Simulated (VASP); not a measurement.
A run of VASP 6.6.1 is set up as follows.

File INCAR:

```
PREC = Accurate
ENCUT = 520
EDIFF = 1E-6
ISMEAR = 0
SIGMA = 0.05
LREAL = False
LASPH = True
NELM = 100
ALGO = Normal
ISIF = 2
LWAVE = False
LCHARG = True
LDIPOL = True
IDIPOL = 3
DIPOL = 0.5 0.5 0.500
GGA = PE
LELF = True
LVHAR = True
LVACPOTAV = True
```

File KPOINTS:

```
Automatic mesh
0
Gamma
  8 8 1
```

POSCAR

```
Ge4W3
1.0
    3.3200000000      0.0000000000      0.0000000000
    0.0000000000      3.3200000000      0.0000000000
    0.0000000000      0.0000000000     23.1920000000
W Ge
3 4
Direct
    0.5000000000      0.5000000000      0.3233873750
    0.0000000000      0.0000000000      0.5000000000
    0.5000000000      0.5000000000      0.6766126250
    0.0000000000      0.0000000000      0.3822700241
    0.5000000000      0.5000000000      0.4411173508
    0.5000000000      0.5000000000      0.5588826492
    0.0000000000      0.0000000000      0.6177299759
```

Potentials or basis: VASP PAW PBE potentials, release 64 (W_sv, Ge_d).

Run with:

```console
$ cat potpaw_PBE.64/W_sv/POTCAR potpaw_PBE.64/Ge_d/POTCAR > POTCAR
$ mpirun -np 1 vasp_std > vasp.out
```

(1) Predict the work function of the upper face.

(2) Predict the work function of the lower face.

(3) What does it give for the band gap on the k mesh?

Answers

(1) 4.51 eV.

(2) 4.51 eV.

(3) none (metal or under the smearing width).

Timing: the VASP run behind this took 13 min (wall time) on one MPI rank of Intel Xeon Platinum 8375C (Ice Lake). The host was shared with other jobs.
